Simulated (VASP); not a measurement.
**ZrS2 with r2SCAN: from relaxation to properties**

Aim: relax ZrS2 with r2SCAN, compute its properties on that cell and hold them against experiment. The steps: relaxing cell and atoms (r2SCAN), density, ELF and potential (r2SCAN), bands along the symmetry lines (r2SCAN), total and projected DOS (r2SCAN), zone-centre phonons (r2SCAN), volume scan with r2SCAN and fit for r2SCAN. The start is a computed cell from the Materials Project.

Program: VASP 6.6.1. Level of theory: r2SCAN; plane waves and PAW (Zr_sv, S). Results are calculated unless marked as measured.

Experimental background.

For ZrS2, trigonal layered 1T (bulk crystal), “High temperature equilibrium of 3D and 2D chalcogenide perovskites” (2022, arxiv:2212.01429) quotes earlier work: lattice constant a 3.663 Å [Literature value quoted for comparison; measurement temperature not given]; lattice constant c 5.821 Å [Literature value quoted for comparison; measurement temperature not given].

For ZrS2, 1T octahedral layered (bulk crystal), “Stress-Tuned Optical Transitions in Layered 1T-MX2 (M= Hf, Zr, Sn; X= S, Se) Crystals” (2022, arxiv:2210.12074) quotes earlier work: band gap (fundamental indirect gap, quoted from earlier experiment) 1.68 eV [Literature value; other experiments cited in the same table give 1.70 and 1.78 eV.].

“Deviatoric stress-induced metallization, layer reconstruction and collapse of van der Waals bonded zirconium disulfide” (2024, pmc:11193816) reports for ZrS2, 1T trigonal (phase I), by Raman scattering, 532 nm (commercial powder at ambient conditions): Raman mode (Eg in-plane) 248.8 cm⁻¹; Raman mode (A1g out-of-plane) 332.7 cm⁻¹ [Overlaps with a broad neighbouring peak at 312.7 cm-1].

Report form: the programs' logs are mostly left out.

## (1) The structure

Before any relaxation, the start is as follows. It takes space group P-3m1 (No. 164, trigonal). Conventional cell: a = 3.691 Å, b = 3.691 Å, c = 6.041 Å, α = 90.00°, β = 90.00°, γ = 120.00°. Nearest to Zr lie 6 S at 2.57 Å. Nearest to S lie 3 Zr at 2.57 Å. Farther neighbours and most contacts between anions are not listed.

Structure file:

```cif
data_structure
_symmetry_space_group_name_H-M 'P-3m1'
_symmetry_Int_Tables_number 164
_cell_length_a 3.6914
_cell_length_b 3.6914
_cell_length_c 6.0411
_cell_angle_alpha 90.000
_cell_angle_beta 90.000
_cell_angle_gamma 120.000
_cell_volume 71.29
loop_
_atom_site_label
_atom_site_type_symbol
_atom_site_symmetry_multiplicity
_atom_site_Wyckoff_symbol
_atom_site_fract_x
_atom_site_fract_y
_atom_site_fract_z
_atom_site_occupancy
Zr1 Zr 1 a 0.00000 0.00000 0.00000 1
S1 S 2 d 0.66667 0.33333 0.76209 1
```

## (2) Relaxing cell and atoms (r2SCAN)

The start need not lie at this functional's minimum. ISIF = 3 frees volume, shape and positions, and EDIFFG sets the threshold on forces and stress at which the search stops. r2SCAN adds the kinetic-energy density, costs more than a GGA and is run with LASPH.

File INCAR:

```
SYSTEM = ZrS2
PREC = Accurate
ENCUT = 400
EDIFF = 1E-06
NELM = 100
ISMEAR = 0
SIGMA = 0.05
LREAL = .FALSE.
ALGO = Normal
METAGGA = R2SCAN
LASPH = .TRUE.
NBANDS = 18
LORBIT = 11
LWAVE = .FALSE.
LCHARG = .FALSE.
KPAR = 2
IBRION = 2
NSW = 60
ISIF = 3
EDIFFG = -0.01
```

File POSCAR:

```
ZrS2
1.0
    3.6913825498      0.0000000000      0.0000000000
   -1.8456912749      3.1968310632      0.0000000000
    0.0000000000      0.0000000000      6.0410770100
Zr S
1 2
Direct
    0.0000000000      0.0000000000      0.0000000000
    0.6666666700      0.3333333300      0.7620900300
    0.3333333300      0.6666666700      0.2379099700
```

File KPOINTS:

```
Automatic mesh
0
Gamma
6 6 3
0 0 0
```

The projector-augmented-wave data sets are Zr_sv and S (PBE family, release 64).

The run is started by

```
$ mpirun -np 2 vasp_std
```

Wall time 4.1 min (2 MPI ranks of AMD EPYC 7R43, shared host); peak memory 0.27 GiB; 8.2 min of CPU time.

The gap is read on the k-mesh alone, so it is an upper bound where the band edges lie off the mesh. The bonds form layers, held to each other by dispersion, which r2SCAN holds only at short range, so the spacing between them may come out too wide. The PAW data sets were made with PBE, which is usual practice but a small mismatch for other functionals. The run keeps the 12 symmetry operations of its start, so it cannot find a distortion of lower symmetry.

Step by step:

| step | energy less that of the first step (eV) | largest force (eV/Å) | pressure (GPa) | volume (Å³) |
| --- | --- | --- | --- | --- |
| 1 | 0.0000 | 0.0219 | -0.04 | 71.29 |
| 2 | 0.0000 | 0.0017 | 0.10 | 71.22 |
| 3 | 0.0000 | 0.0080 | 0.06 | 71.25 |
| 4 | 0.0000 | 0.0037 | 0.06 | 71.29 |
| 5 | -0.0001 | 0.0093 | 0.09 | 71.40 |
| 6 | 0.0000 | 0.0340 | 0.08 | 71.64 |
| 7 | -0.0001 | 0.0161 | 0.06 | 71.47 |
| 8 | -0.0001 | 0.0096 | 0.03 | 71.52 |
| 9 | -0.0001 | 0.0075 | -0.08 | 71.69 |
| 10 | -0.0001 | 0.0037 | -0.10 | 71.65 |
| 11 | -0.0001 | 0.0033 | -0.03 | 71.59 |
| 12 | -0.0001 | 0.0020 | -0.02 | 71.58 |

| conventional cell, symmetrised | before | after | change |
| --- | --- | --- | --- |
| a (Å) | 3.691 | 3.693 | +0.0 % |
| b (Å) | 3.691 | 3.693 | +0.0 % |
| c (Å) | 6.041 | 6.061 | +0.3 % |
| volume (Å³/atom) | 23.76 | 23.86 | +0.4 % |

Final coordinates:

```
Zr S
1.0
     3.69309    0.00000    0.00000
    -1.84655    3.19831    0.00000
     0.00000    0.00000    6.06051
Zr S
1 2
Direct
  0.00000 0.00000 0.00000
  0.66667 0.33333 0.76327
  0.33333 0.66667 0.23673
```

A gap read on the k-mesh alone can miss the band edges.

Numbers from this step:

- electrons: 24
- bands: 18
- irreducible k points: 17
- symmetry operations: 12
- free energy (TOTEN): -44.16 eV
- Fermi energy: 4.115 eV
- pressure: -0.01694 GPa
- metallic: no
- valence top at k: 0.1667, 0, 0
- conduction bottom at k: 0.5, 0, 0.3333
- least direct gap at k: 0, 0, 0
- SCF cycles over all ionic steps: 74
- gap on the k-mesh: 1.447 eV
- least direct gap on the k-mesh: 1.969 eV

It ends with a largest force of 0.002 eV/Å and a pressure of -0.02 GPa.

## (3) Density, ELF and potential (r2SCAN)

The relaxed cell gets a fresh self-consistent run, on a basis set for its own volume, to fix the density and to check the remaining stress.

Edit INCAR of step 2 so:

```diff
@@ -14,7 +14,5 @@
 LWAVE = .FALSE.
-LCHARG = .FALSE.
-KPAR = 2
-IBRION = 2
-NSW = 60
-ISIF = 3
-EDIFFG = -0.01
+LCHARG = .TRUE.
+ISIF = 2
+LELF = .TRUE.
+LVHAR = .TRUE.
```

File POSCAR:

```
ZrS2
1.0
    3.6930938219      0.0000000000      0.0000000000
   -1.8465469109      3.1983130683      0.0000000000
    0.0000000000      0.0000000000      6.0605141059
Zr S
1 2
Direct
    0.0000000000      0.0000000000      0.0000000000
    0.6666666700      0.3333333300      0.7632653342
    0.3333333300      0.6666666700      0.2367346658
```

KPOINTS is that of step 2.

The run is started by

```
$ mpirun -np 2 vasp_std
```

It took 39 s on 2 MPI ranks; peak memory 0.22 GiB.

Numbers from this step:

```
electronic steps : 14
Fermi energy     : 4.116 eV
pressure         : -0.01907 GPa
```

Valence electrons inside each PAW sphere by angular momentum. Sphere charges, by row:

| atom | s (e) | p (e) | d (e) | tot (e) |
| --- | --- | --- | --- | --- |
| Zr1 | 2.164 | 6.024 | 1.366 | 9.554 |
| S2 | 1.333 | 2.446 | 0 | 3.778 |
| S3 | 1.333 | 2.446 | 0 | 3.778 |

Electrostatic potential energy in the ac plane at fractional y = 0.000, with atoms of Zr within 0.2 Å of it. With pseudopotentials it is smooth inside the atoms' cores, unlike the true potential.

Ten even steps from '0' (-65 eV) to '9' (6 eV), each cell a mean:
```
00147899987310
01368999988521
34588999998754
77889999999887
88999999999988
99999999999999
99999999999999
99999999999999
99999999999999
99999999999999
99999999999999
99999999999999
99999999999999
99999999999999
99999999999999
99999999999999
99999999999999
78889999999887
45688999998765
12368999988531
00157899987310
00147899986300
```
Columns run along a (3.7 Å; values clipped at the 3rd and 97th percentile), rows up along c (6.1 Å). Atoms in or near the plane, at fractional coordinates: Zr at (0.00, 0.00).

Valence density in the ac plane at fractional y = 0.000, with atoms of Zr within 0.2 Å of it. It is the smooth field of the valence electrons, not physical close to the nuclei.

Values in e/Å³, 22 rows by 14 columns, each cell a mean:
```
5.1 4.5 2.8 1.0 0.4 0.2 0.2 0.2 0.2 0.2 0.4 1.5 3.3 4.7
3.6 3.0 1.8 0.7 0.3 0.2 0.2 0.2 0.2 0.2 0.3 0.9 2.1 3.2
1.4 1.1 0.7 0.3 0.3 0.3 0.3 0.3 0.3 0.3 0.3 0.4 0.8 1.2
0.4 0.3 0.2 0.2 0.3 0.3 0.4 0.4 0.3 0.3 0.2 0.2 0.3 0.3
0.1 0.1 0.1 0.2 0.2 0.3 0.4 0.4 0.4 0.3 0.2 0.2 0.1 0.1
0.1 0.1 0.1 0.1 0.2 0.3 0.3 0.4 0.3 0.3 0.2 0.1 0.1 0.1
0.0 0.0 0.1 0.1 0.1 0.2 0.3 0.3 0.2 0.2 0.1 0.1 0.1 0.0
0.0 0.0 0.0 0.1 0.1 0.1 0.2 0.2 0.2 0.1 0.1 0.1 0.0 0.0
0.0 0.0 0.0 0.0 0.1 0.1 0.1 0.1 0.1 0.1 0.0 0.0 0.0 0.0
0.0 0.0 0.0 0.0 0.0 0.0 0.0 0.0 0.0 0.0 0.0 0.0 0.0 0.0
0.0 0.0 0.0 0.0 0.0 0.0 0.0 0.0 0.0 0.0 0.0 0.0 0.0 0.0
0.0 0.0 0.0 0.0 0.0 0.0 0.0 0.0 0.0 0.0 0.0 0.0 0.0 0.0
0.0 0.0 0.0 0.0 0.0 0.1 0.1 0.1 0.1 0.1 0.0 0.0 0.0 0.0
0.0 0.0 0.0 0.1 0.1 0.1 0.1 0.1 0.1 0.1 0.1 0.0 0.0 0.0
0.0 0.0 0.1 0.1 0.1 0.2 0.2 0.2 0.2 0.2 0.1 0.1 0.0 0.0
0.1 0.1 0.1 0.1 0.2 0.3 0.3 0.3 0.3 0.2 0.2 0.1 0.1 0.1
0.1 0.1 0.1 0.2 0.2 0.3 0.4 0.4 0.4 0.3 0.2 0.1 0.1 0.1
0.3 0.2 0.2 0.2 0.3 0.3 0.4 0.4 0.4 0.3 0.2 0.2 0.2 0.2
1.0 0.8 0.5 0.3 0.3 0.3 0.3 0.3 0.3 0.3 0.3 0.3 0.6 0.8
2.8 2.3 1.4 0.5 0.3 0.2 0.2 0.2 0.2 0.2 0.3 0.7 1.6 2.5
4.9 4.2 2.6 0.9 0.3 0.2 0.2 0.2 0.2 0.2 0.4 1.4 3.0 4.4
5.5 4.9 3.2 1.2 0.4 0.2 0.1 0.1 0.1 0.2 0.5 1.7 3.7 5.1
```
Columns run along a (3.7 Å), rows up along c (6.1 Å). Atoms in or near the plane, at fractional coordinates: Zr at (0.00, 0.00).

ELF in the ac plane at fractional y = 0.000, with atoms of Zr within 0.2 Å of it. It is the smooth field of the valence electrons, not physical close to the nuclei.

Ten even steps from '0' (0.00) to '9' (0.80), each cell a mean:
```
99962123212799
99841356522599
87423688752257
21125899985112
00147999997310
00258999997410
00157899987310
00135788875200
00013455542100
00000111110000
00000000000000
00000000000000
00012344432000
00125678764200
00147899986310
00258999997410
00158999997310
11136899985211
65324789863235
99732467632489
99951133212799
89962112112899
```
Columns run along a (3.7 Å), rows up along c (6.1 Å). Atoms in or near the plane, at fractional coordinates: Zr at (0.00, 0.00).

In this run the pressure is -0.02 GPa, small enough to go on.

## (4) Bands along the symmetry lines (r2SCAN)

Levels along the symmetry lines show where the bands peak and cross; KPOINTS_OPT computes them in the converged potential.

File INCAR:

```
SYSTEM = ZrS2
PREC = Accurate
ENCUT = 400
EDIFF = 1E-06
NELM = 100
ISMEAR = 0
SIGMA = 0.05
LREAL = .FALSE.
ALGO = Normal
METAGGA = R2SCAN
LASPH = .TRUE.
NBANDS = 25
LORBIT = 11
LWAVE = .FALSE.
LCHARG = .FALSE.
KPAR = 2
```

POSCAR is that of step 3.

KPOINTS is that of step 3.

File KPOINTS_OPT:

```
Line mode
16
Line-mode
Reciprocal
  0.00000000   0.00000000   0.00000000 GAMMA
  0.50000000   0.00000000   0.00000000 M

  0.50000000   0.00000000   0.00000000 M
  0.33333333   0.33333333   0.00000000 K

  0.33333333   0.33333333   0.00000000 K
  0.00000000   0.00000000   0.00000000 GAMMA

  0.00000000   0.00000000   0.00000000 GAMMA
  0.00000000   0.00000000   0.50000000 A

  0.00000000   0.00000000   0.50000000 A
  0.50000000   0.00000000   0.50000000 L

  0.50000000   0.00000000   0.50000000 L
  0.33333333   0.33333333   0.50000000 H

  0.33333333   0.33333333   0.50000000 H
  0.00000000   0.00000000   0.50000000 A

  0.50000000   0.00000000   0.50000000 L
  0.50000000   0.00000000   0.00000000 M

  0.33333333   0.33333333   0.00000000 K
  0.33333333   0.33333333   0.50000000 H
```

The run is started by

```
$ mpirun -np 2 vasp_std
```

Run time: 3.5 min. Hardware: 2 MPI ranks; peak memory 0.29 GiB.

This step gave:

```yaml
bands: 25
fermi_energy: 4.165 eV
pressure: -0.02298 GPa
least_gap_on_mesh_and_path: 1.353 eV
least_direct_gap_on_mesh_and_path: 1.969 eV
valence_top_at_k: 0.06667, 0.06667, 0
conduction_bottom_at_k: 0.5, 0, 0.5
```

Electronic bands along the path, in eV, zero at the valence-band top; v1 is the highest filled band, c1 the lowest empty one:

| point | v4 | v3 | v2 | v1 | c1 | c2 | c3 | c4 |
| --- | --- | --- | --- | --- | --- | --- | --- | --- |
| Γ | -2.89 | -0.11 | -0.11 | -0.06 | 1.91 | 1.91 | 2.82 | 5.37 |
| 0.47 of the way | -2.63 | -2.28 | -0.94 | -0.27 | 1.87 | 2.98 | 3.34 | 5.14 |
| M | -2.55 | -2.37 | -1.68 | -1.22 | 1.51 | 3.62 | 3.90 | 6.04 |
| 0.53 of the way | -2.34 | -2.16 | -2.10 | -1.48 | 2.23 | 3.54 | 3.62 | 5.35 |
| K | -3.34 | -2.01 | -2.01 | -1.47 | 2.55 | 3.55 | 3.55 | 5.36 |
| 0.53 of the way | -2.87 | -2.19 | -1.50 | -0.36 | 2.29 | 2.71 | 3.64 | 4.82 |
| Γ | -2.89 | -0.11 | -0.11 | -0.06 | 1.91 | 1.91 | 2.82 | 5.37 |
| 0.53 of the way | -2.87 | -0.85 | -0.16 | -0.16 | 1.90 | 1.90 | 3.05 | 5.52 |
| A | -2.86 | -1.58 | -0.20 | -0.20 | 1.88 | 1.88 | 3.16 | 5.65 |
| 0.53 of the way | -2.61 | -2.12 | -1.01 | -0.67 | 1.72 | 3.17 | 3.68 | 4.90 |
| L | -2.66 | -2.24 | -1.03 | -0.83 | 1.35 | 3.60 | 3.90 | 5.66 |
| 0.53 of the way | -2.34 | -2.31 | -1.81 | -1.15 | 2.05 | 3.56 | 3.56 | 5.32 |
| H | -3.09 | -1.89 | -1.80 | -1.80 | 2.65 | 3.32 | 3.32 | 5.85 |
| 0.47 of the way | -2.50 | -1.89 | -1.76 | -0.68 | 2.46 | 2.55 | 3.84 | 4.99 |
| A | -2.86 | -1.58 | -0.20 | -0.20 | 1.88 | 1.88 | 3.16 | 5.65 |
| jump to L | -2.66 | -2.24 | -1.03 | -0.83 | 1.35 | 3.60 | 3.90 | 5.66 |
| 0.47 of the way | -2.61 | -2.26 | -1.18 | -1.11 | 1.44 | 3.61 | 3.90 | 5.82 |
| M | -2.55 | -2.37 | -1.68 | -1.22 | 1.51 | 3.62 | 3.90 | 6.04 |
| jump to K | -3.34 | -2.01 | -2.01 | -1.47 | 2.55 | 3.55 | 3.55 | 5.36 |
| 0.53 of the way | -3.23 | -1.89 | -1.89 | -1.68 | 2.60 | 3.41 | 3.41 | 5.62 |
| H | -3.09 | -1.89 | -1.80 | -1.80 | 2.65 | 3.32 | 3.32 | 5.85 |

Of the projections kept (Zr, S), the largest for each band there; the rest of the weight can lie on other orbitals:

| point | v4 | v3 | v2 | v1 | c1 | c2 | c3 | c4 |
| --- | --- | --- | --- | --- | --- | --- | --- | --- |
| Γ | S 0.54 | S 0.98 | S 0.98 | S 0.99 | Zr 0.99 | Zr 0.99 | Zr 0.88 | Zr 0.64 |
| M | S 0.58 | S 0.65 | S 0.95 | S 0.94 | Zr 0.80 | Zr 1.00 | Zr 0.95 | Zr 0.71 |
| K | S 0.69 | S 0.76 | S 0.76 | S 0.92 | Zr 0.97 | Zr 0.81 | Zr 0.81 | Zr 0.86 |
| Γ | S 0.54 | S 0.98 | S 0.98 | S 0.99 | Zr 0.99 | Zr 0.99 | Zr 0.88 | Zr 0.64 |
| A | S 0.54 | S 0.99 | S 0.98 | S 0.98 | Zr 0.99 | Zr 0.99 | Zr 0.79 | Zr 0.63 |
| L | S 0.60 | S 0.67 | S 0.94 | S 0.96 | Zr 0.86 | Zr 1.00 | Zr 0.95 | Zr 0.74 |

The path lowers the gap by 0.09 eV against the mesh alone, so a band edge lies off the mesh.

On this path the gap is indirect, 1.35 eV, with the valence top between K and Γ and the conduction bottom at L. The least direct gap is 1.97 eV.

## (5) Total and projected DOS (r2SCAN)

Here the states are counted by energy and projected on the atoms. The mesh is finer than in the run before.

Edit INCAR of step 4 so:

```diff
@@ -5,3 +5,3 @@
 NELM = 100
-ISMEAR = 0
+ISMEAR = -5
 SIGMA = 0.05
@@ -16 +16,2 @@
 KPAR = 2
+NEDOS = 2001
```

POSCAR is that of step 4.

File KPOINTS:

```
Automatic mesh
0
Gamma
9 9 5
0 0 0
```

The run is started by

```
$ mpirun -np 2 vasp_std
```

The job ended after 2 min (2 MPI ranks; peak memory 0.32 GiB; 4.1 min of CPU time).

This step gave:

```yaml
irreducible_k_points: 50
fermi_energy: 3.862 eV
pressure: -0.06703 GPa
valence_top_at_k: 0.1111, 0, 0
conduction_bottom_at_k: 0, 0.4444, 0.4
gap_on_the_k_mesh: 1.391 eV
least_direct_gap_on_the_k_mesh: 1.974 eV
```

The density of states has structure finer than the step of the table below, so its rows give means over 1 eV, whole bins alone (the curve runs from -12.0 to 9.01 eV). Peaks (eV: height): total -11.8: 9.33, -3.1: 6.25, -2.6: 8.33, 3.8: 7.15; S p -3.1: 2.19, -2.6: 3.22, -2.1: 2.21, -1.2: 1.84; Zr d -2.6: 1.49, 2.0: 1.85, 3.8: 5.19, 5.3: 2.44; Zr s -3.8: 0.134, 3.8: 0.120, 8.5: 0.214, 8.9: 0.193; Zr p -11.8: 0.202, -2.1: 0.0883, -1.4: 0.0837, 8.5: 0.0835.

States under -12.0 eV and over 9.0 eV are left out. Table of density of states by energy, zero at the valence-band top; means over each step; values in states/eV/cell:

| energy (eV) | total | S p | Zr d | Zr s | Zr p | S s |
| --- | --- | --- | --- | --- | --- | --- |
| -5 | 0 | 0 | 0 | 0 | 0 | 0 |
| -4 | 1.88 | 0.618 | 0.191 | 0.0727 | 0.0117 | 0.0196 |
| -3 | 3.92 | 1.43 | 0.604 | 0.0497 | 0.0451 | 0.0356 |
| -2 | 2.98 | 1.22 | 0.350 | 0.0152 | 0.0466 | 0.0341 |
| -1 | 2.80 | 1.37 | 0.133 | 0.00537 | 0.0528 | 0.0155 |
| 0 | 0.450 | 0.247 | 0.0100 | 1.3e-4 | 0.00502 | 0.00128 |
| 1 | 0.0330 | 0.00320 | 0.0163 | 3.5e-4 | 3.2e-5 | 2.3e-4 |
| 2 | 2.15 | 0.188 | 1.18 | 0.0154 | 0.00388 | 0.00947 |
| 3 | 1.93 | 0.196 | 1.19 | 0.00580 | 0.00395 | 0.00423 |
| 4 | 1.90 | 0.125 | 1.32 | 0.0198 | 0.00215 | 0.00253 |
| 5 | 2.28 | 0.313 | 1.15 | 0.00143 | 0.00382 | 0.0530 |
| 6 | 1.68 | 0.211 | 0.907 | 0.00528 | 0.00434 | 0.0588 |
| 7 | 0.455 | 0.0311 | 0.0694 | 0.00716 | 0.0114 | 0.0290 |
| 8 | 1.85 | 0.126 | 0.101 | 0.0821 | 0.0509 | 0.0922 |

The gap on this mesh is 1.39 eV. In the top eV of the valence band the largest shares in the PAW spheres are S p 52 %; in the lowest eV of the conduction band, Zr d 55 % and S p 9 %. The rest lies in smaller channels or between the spheres.

## (6) Zone-centre phonons (r2SCAN)

Zone-centre modes test whether the atoms sit at a minimum within this cell. IBRION = 6 takes the force constants from differences of forces between displaced cells, so the forces must be tight.

File INCAR:

```
SYSTEM = ZrS2
PREC = Accurate
ENCUT = 400
EDIFF = 1E-08
NELM = 100
ISMEAR = 0
SIGMA = 0.05
LREAL = .FALSE.
ALGO = Normal
METAGGA = R2SCAN
LASPH = .TRUE.
NBANDS = 18
LORBIT = 11
LWAVE = .FALSE.
LCHARG = .FALSE.
KPAR = 2
IBRION = 6
NFREE = 2
POTIM = 0.015
ISIF = 2
NSW = 1
```

POSCAR is that of step 5.

File KPOINTS:

```
Automatic mesh
0
Gamma
14 14 7
0 0 0
```

The run is started by

```
$ mpirun -np 2 vasp_std
```

It took 58 min on 2 MPI ranks; peak memory 1.8 GiB.

The last energy, forces, stress and levels in OUTCAR belong to the last displaced cell, not to the cell of POSCAR.

Numbers from this step:

```yaml
bands: 18
irreducible_k_points: 144
pressure_of_the_cell: -0.06582 GPa
largest_force_of_the_cell: 0.009228 eV/Å
```

Transverse limit, no LO-TO splitting. The modes at Γ (shares of kinetic energy by element, %):

| mode | frequency (cm⁻¹) | symmetry | Zr % | S % |
| --- | --- | --- | --- | --- |
| 1 | -0.1 | acoustic | 59 | 41 |
| 2 | -0.1 | acoustic | 59 | 41 |
| 3 | 0.0 | acoustic | 59 | 41 |
| 4 | 159.5 | Eu | 41 | 59 |
| 5 | 159.5 | Eu | 41 | 59 |
| 6 | 253.9 | Eg | 0 | 100 |
| 7 | 253.9 | Eg | 0 | 100 |
| 8 | 316.7 | A1g | 0 | 100 |
| 9 | 326.8 | A2u | 41 | 59 |

Displacements in mode 4 (159.5 cm⁻¹), the largest set to 1:
```
Zr1  0.44 -0.70  0.00
S2  -0.62  1.00  0.00
S3  -0.62  1.00  0.00
```

Displacements in mode 9 (326.8 cm⁻¹), the largest set to 1:
```
Zr1  0.00  0.00 -0.70
S2   0.00  0.00  1.00
S3   0.00  0.00  1.00
```

The three acoustic modes lie within 0.1 cm⁻¹ of zero, and all others are real. By the characters of their eigenvectors the optical modes sort into (cm⁻¹) Raman active: Eg 254, A1g 317; infrared active: Eu 160, A2u 327. With a centre of inversion no mode is active in both.

## (7) Volume scan with r2SCAN

An equation of state needs energies on both sides of the minimum, all on one mesh and cutoff.

Edit INCAR of step 6 so:

```diff
@@ -3,3 +3,3 @@
 ENCUT = 400
-EDIFF = 1E-08
+EDIFF = 1E-06
 NELM = 100
@@ -16,6 +16,2 @@
 KPAR = 2
-IBRION = 6
-NFREE = 2
-POTIM = 0.015
 ISIF = 2
-NSW = 1
```

File POSCAR:

```
ZrS2
1.0
    3.6177034061      0.0000000000      0.0000000000
   -1.8088517030      3.1330230530      0.0000000000
    0.0000000000      0.0000000000      5.9367954298
Zr S
1 2
Direct
    0.0000000000      0.0000000000      0.0000000000
    0.6666666700      0.3333333300      0.7632653342
    0.3333333300      0.6666666700      0.2367346658
```

File KPOINTS:

```
Automatic mesh
0
Gamma
6 6 3
0 0 0
```

The run is started by

```
$ mpirun -np 2 vasp_std
```

Wall time 39 s (2 MPI ranks); peak memory 0.25 GiB.

The scan keeps the cell's shape and the fractional positions fixed.

This step gave:

```yaml
electronic_steps: 13
irreducible_k_points: 17
free_energy_toten: -44.07 eV
fermi_energy: 4.807 eV
pressure: 6.540 GPa
valence_top_at_k: 0.1667, 0, 0
conduction_bottom_at_k: 0.5, 0, 0.3333
gap_on_the_k_mesh: 1.415 eV
least_direct_gap_on_the_k_mesh: 2.006 eV
```

Force by atom:

| atom | x (eV/Å) | y (eV/Å) | z (eV/Å) | size |
| --- | --- | --- | --- | --- |
| Zr1 | 0.000 | 0.000 | 0.000 | 0.000 |
| S2 | 0.000 | 0.000 | -0.798 | 0.798 |
| S3 | 0.000 | 0.000 | 0.798 | 0.798 |

The pressure here is 6.54 GPa.

## (8) Volume scan with r2SCAN (run 2)

INCAR is that of step 7.

File POSCAR:

```
ZrS2
1.0
    3.6431810301      0.0000000000      0.0000000000
   -1.8215905150      3.1550873226      0.0000000000
    0.0000000000      0.0000000000      5.9786052258
Zr S
1 2
Direct
    0.0000000000      0.0000000000      0.0000000000
    0.6666666700      0.3333333300      0.7632653342
    0.3333333300      0.6666666700      0.2367346658
```

KPOINTS is that of step 7.

The run is started by

```
$ mpirun -np 2 vasp_std
```

Elapsed: 44 s, on 2 MPI ranks; peak memory 0.25 GiB; 84 s of CPU time.

This step gave:

```yaml
electronic_steps: 15
free_energy_toten: -44.12 eV
fermi_energy: 4.517 eV
pressure: 4.132 GPa
gap_on_the_k_mesh: 1.428 eV
least_direct_gap_on_the_k_mesh: 1.995 eV
```

Force by atom:

| atom | x (eV/Å) | y (eV/Å) | z (eV/Å) | size |
| --- | --- | --- | --- | --- |
| Zr1 | 0.000 | 0.000 | 0.000 | 0.000 |
| S2 | 0.000 | 0.000 | -0.514 | 0.514 |
| S3 | 0.000 | 0.000 | 0.514 | 0.514 |

The pressure falls from 6.54 to 4.13 GPa.

The run ends at a pressure of 4.13 GPa, with forces up to 0.51 eV/Å.

(Continued in part 2 of 2.)

[Lines on the potential files, build, host, timing and source positions are cut from VASP's logs without a mark.]

[Logs are printed without paths, hosts, clocks, repeated set-up lines and the standing remarks that a program may print on its own settings, such as how far it seeks lower states.]

[Hosts, paths, dates, database ids (printed as entryN), source tags and the programs' standing remarks are cut or masked in the printed files.]

[A measured line is paired with the nearest computed mode of its activity, which favours agreement.]

[In band tables of VASP the shares of atoms and orbitals are scaled to a sum of 1 inside the atoms' spheres.]
